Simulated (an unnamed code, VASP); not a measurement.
# P2O5 (Pnma) in two plane-wave programs, part 3 of 3

Aim: how closely do two programs agree when they are given the same cell, functional and k mesh? Of the first pair: The structure shown is the start of the unnamed-code relaxation below; VASP solves that cell, so the two are compared at the walk's first step.

VASP 6.6.1 and the unnamed code.

So far. Step 3 (VASP: single point, PBE, start cell, pair 1): The run ends at a pressure of 7.96 GPa, with forces up to 0.95 eV/Å.

### 6. VASP: single point, PBE, relaxed cell, pair 2

Level of this step: PBE; plane waves and PAW (P, O) (VASP).

The same cell, functional, mesh and smearing now go to VASP, with its own data sets.

INCAR reads:

```
SYSTEM = P2O5
PREC = Accurate
ENCUT = 600
EDIFF = 1E-06
NELM = 120
ISMEAR = -1
SIGMA = 0.01
LREAL = .FALSE.
ALGO = Normal
GGA = PE
NBANDS = 100
LORBIT = 11
LWAVE = .FALSE.
LCHARG = .FALSE.
ISIF = 2
LASPH = .TRUE.
GGA_COMPAT = .FALSE.
EFERMI = MIDGAP
KPAR = 4
```

POSCAR reads:

```
P2O5
1.0
    9.7221054199      0.0000000000      0.0000000000
    0.0000000000      4.9495494448      0.0000000000
    0.0000000000      0.0000000000      7.4215481419
P O
8 20
Direct
    0.2499463956      0.2500000000      0.7143236323
    0.7500536044      0.7500000000      0.2856763677
    0.2500536044      0.7500000000      0.2143236323
    0.7499463956      0.2500000000      0.7856763677
    0.3929884289      0.2500000000      0.3512301118
    0.6070115711      0.7500000000      0.6487698882
    0.1070115711      0.7500000000      0.8512301118
    0.8929884289      0.2500000000      0.1487698882
    0.2756281401      0.2500000000      0.5010349605
    0.7243718599      0.7500000000      0.4989650395
    0.2243718599      0.7500000000      0.0010349605
    0.7756281401      0.2500000000      0.9989650395
    0.3664819102      0.2500000000      0.8374214640
    0.6335180898      0.7500000000      0.1625785360
    0.1335180898      0.7500000000      0.3374214640
    0.8664819102      0.2500000000      0.6625785360
    0.5374951011      0.2500000000      0.4057885075
    0.4625048989      0.7500000000      0.5942114925
    0.9625048989      0.7500000000      0.9057885075
    0.0374951011      0.2500000000      0.0942114925
    0.1470018125      0.9986684142      0.7251832840
    0.8529981875      0.4986684142      0.2748167160
    0.3529981875      0.0013315858      0.2251832840
    0.6470018125      0.5013315858      0.7748167160
    0.8529981875      0.0013315858      0.2748167160
    0.1470018125      0.5013315858      0.7251832840
    0.6470018125      0.9986684142      0.7748167160
    0.3529981875      0.4986684142      0.2251832840
```

KPOINTS reads:

```
Automatic mesh
0
Gamma
3 6 4
0 0 0
```

The projector-augmented-wave data sets are P and O (PBE family, release 64).

Command:

```bash
mpirun -np 4 vasp_std
```

Log:

```text
[banner, memory and clock lines left out]
running    4 mpi-ranks, on    1 nodes
[...]
[... a notice as in an earlier step ...]

 LDA part: xc-table for (Slater+PW92), standard interpolation
 POSCAR, INCAR and KPOINTS ok, starting setup
[...]
entering main loop
       N       E                     dE             d eps       ncg     rms          rms(c)
DAV:   1     0.119730091968E+04    0.11973E+04   -0.93662E+04  4808   0.168E+03
DAV:   2    -0.138462840959E+03   -0.13358E+04   -0.13028E+04  5892   0.367E+02
DAV:   3    -0.223511976687E+03   -0.85049E+02   -0.84491E+02  5744   0.986E+01
DAV:   4    -0.225041344426E+03   -0.15294E+01   -0.15219E+01  6032   0.137E+01
[...]
DAV:  13    -0.196731608542E+03   -0.47542E-04   -0.50326E-05  6200   0.315E-02    0.298E-02
DAV:  14    -0.196731608915E+03   -0.37261E-06   -0.17767E-05  5904   0.198E-02    0.854E-03
DAV:  15    -0.196731609273E+03   -0.35829E-06   -0.24985E-06  3976   0.684E-03
   1 F= -.19673161E+03 E0= -.19673161E+03  d E =0.000000E+00
```

From OUTCAR (step 6):

```text
  Total       -2.4762347     -2.5490090     -2.6961094      0.0000000      0.0000000      0.0000000
  in kB      -11.1091770    -11.4356658    -12.0956048      0.0000000      0.0000000      0.0000000
  external PRESSURE =     -11.5468159 kB  Pullay stress =       0.0000000 kB

 POSITION                                       TOTAL-FORCE (eV/Angst)
 -----------------------------------------------------------------------------------
      2.43001      1.23739      5.30139        -0.096231      0.000000     -0.086465
      7.29210      3.71216      2.12016         0.096231     -0.000000      0.086465
      2.43105      3.71216      1.59061         0.096231     -0.000000     -0.086465
      7.29106      1.23739      5.83093        -0.096231      0.000000      0.086465
      3.82067      1.23739      2.60667        -0.043172      0.000000     -0.080612
      5.90143      3.71216      4.81488         0.043172      0.000000      0.080612
      1.04038      3.71216      6.31745         0.043172     -0.000000     -0.080612
      8.68173      1.23739      1.10410        -0.043172      0.000000      0.080612
      2.67969      1.23739      3.71846         0.089088      0.000000      0.035948
      7.04242      3.71216      3.70309        -0.089088      0.000000     -0.035948
      2.18137      3.71216      0.00768        -0.089088      0.000000      0.035948
      7.54074      1.23739      7.41387         0.089088     -0.000000     -0.035948
      3.56298      1.23739      6.21496        -0.039250     -0.000000     -0.033204
      6.15913      3.71216      1.20658         0.039250      0.000000      0.033204
[...]
-----------------------------------------------------------------------------------
    total drift:                                0.000000     -0.000000     -0.000000

  FREE ENERGIE OF THE ION-ELECTRON SYSTEM (eV)
  ---------------------------------------------------
  free  energy   TOTEN  =      -196.7316092730 eV

  energy  without entropy=     -196.7316092730  energy(sigma->0) =     -196.73160927

[... 1 part as in an earlier step ...]

[... 2 further parts left out ...]
[key lines of the parts left out:]
E-fermi :   3.1566
```

The run ends at a pressure of -1.15 GPa, with forces up to 0.13 eV/Å.

### 7. Comparison

What differs besides the data sets and the points named for the pairs above, as far as they apply: the cutoff is 420 eV in the unnamed code and 600 eV in VASP; the unnamed code's pressure holds a Pulay correction, VASP's none. Total energies have different zeros and are not compared.

The two programs side by side:

| quantity | unnamed code | VASP | difference |
| --- | --- | --- | --- |
| pressure (GPa) | 0.00 | -1.15 | +1.16 |
| gap on the k mesh (eV) | 4.820 | 4.754 | +0.066 |

Forces on 7 of the 28 atoms, those with the largest forces and the largest differences (eV/Å; atoms numbered as in POSCAR):

| atom | unnamed code x, y, z | VASP x, y, z |
| --- | --- | --- |
| P1 | 0.003, 0.000, 0.002 | -0.096, 0.000, -0.086 |
| P2 | -0.003, 0.000, -0.002 | 0.096, 0.000, 0.086 |
| P3 | -0.003, 0.000, 0.002 | 0.096, 0.000, -0.086 |
| P4 | 0.003, 0.000, -0.002 | -0.096, 0.000, 0.086 |
| O21 | 0.000, -0.001, 0.000 | 0.063, -0.004, 0.087 |
| O22 | 0.000, -0.001, 0.000 | -0.063, -0.004, -0.087 |
| O23 | 0.000, 0.001, 0.000 | -0.063, 0.004, 0.087 |

The forces differ by 55 meV/Å r.m.s., where the r.m.s. force is 0.001 eV/Å in the unnamed code and 0.054 eV/Å in VASP: the atoms lie near their places of rest in the unnamed code, so a percentage would say little (all taken over all components). A gap on the mesh is an upper bound, since the band edges may lie between its points.

### 8. Results

| Item | Value |
| --- | --- |
| r.m.s. force difference (single point, PBE, start cell, pair 1) | 19 % of the r.m.s. force |
| r.m.s. force difference (single point, PBE, relaxed cell, pair 2) | 55 meV/Å |
| difference in pressure (single point, PBE, relaxed cell, pair 2) | 1.2 GPa |
| difference in gap on the k mesh (single point, PBE, relaxed cell, pair 2) | 0.066 eV |

In words: The r.m.s. force difference is 19 % of the r.m.s. force (single point, PBE, start cell, pair 1), beyond the 3 % picked in this series as the mark of a large difference. What causes the difference of the single point, PBE, start cell, pair 1 pair stays open here. By the marks of this series, far apart in the single point, PBE, relaxed cell, pair 2 pair: the r.m.s. force difference, 55 meV/Å and the difference in pressure, 1.2 GPa. What causes the difference of the single point, PBE, relaxed cell, pair 2 pair stays open here. Such differences can come from data sets, numerical settings and the points named under the comparisons, not from the functional's error against experiment.

[Lines on the potential files, build, host, timing and source positions are cut from VASP's logs without a mark.]

[Logs are printed without paths, hosts, clocks, repeated set-up lines and the standing remarks that a program may print on its own settings, such as how far it seeks lower states.]

[Hosts, paths, dates, database ids (printed as entryN), source tags and the programs' standing remarks are cut or masked in the printed files.]

[VASP runs that did not converge can be left out without a line of their own.]
